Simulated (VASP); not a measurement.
Here is a VASP 6.6.1 calculation.

The input POSCAR:

```
Si
1.0
    0.0000000000      2.7035831784      2.7035831784
    2.7035831784      0.0000000000      2.7035831784
    2.7035831784      2.7035831784      0.0000000000
Si
2
Direct
    0.5000000000      0.5000000000      0.5000000000
    0.7500000000      0.7500000000      0.7500000000
```

The input INCAR.step1:

```
SYSTEM = Si
ALGO = Normal ; EDIFF = 1E-5
ENCUT = 520 ; GGA = PE
ISIF = 2 ; ISMEAR = -1
LASPH = .TRUE. ; LCHARG = .FALSE.
LREAL = .FALSE. ; LWAVE = .TRUE.
NBANDS = 11 ; NELM = 80
PREC = Accurate ; SIGMA = 0.05
```

The input INCAR.step2:

```
SYSTEM = Si
AEXX = 0.25 ; ALGO = Normal
EDIFF = 1E-7 ; ENCUT = 520
GGA = PS ; HFSCREEN = 0.207
ISIF = 2 ; ISMEAR = -1
ISTART = 1 ; LASPH = .TRUE.
LCHARG = .FALSE. ; LHFCALC = .TRUE.
LREAL = .FALSE. ; LWAVE = .FALSE.
NBANDS = 11 ; NELM = 80
PREC = Accurate ; PRECFOCK = Normal
SIGMA = 0.05
```

The input KPOINTS:

```
k-points
0
G
  4 4 4
  0 0 0
```

Potentials or basis: VASP PAW PBE potentials, release 64 (Si).

Command:

```bash
$ cat potpaw_PBE.64/Si/POTCAR > POTCAR
$ cp INCAR.step1 INCAR
$ mpirun -np 1 vasp_std > vasp.out
$ cp INCAR.step2 INCAR
$ mpirun -np 1 vasp_std > vasp.out
```

(1) Predict the pressure.

(2) What does it give for the band gap on the k mesh?

Answers

(1) 1.0 GPa.

(2) 1.22 eV, indirect (least direct gap 3.32 eV).

Caveat: the k points lie up to 0.50 Å⁻¹ apart; the PAW data sets were made with another functional, which shifts forces and pressure a little.

The VASP run behind this (2 atoms in its input) took 2.4 min of wall time on one MPI rank of Intel Xeon 6975P-C (Granite Rapids). The host was shared with other jobs, which can slow a run.
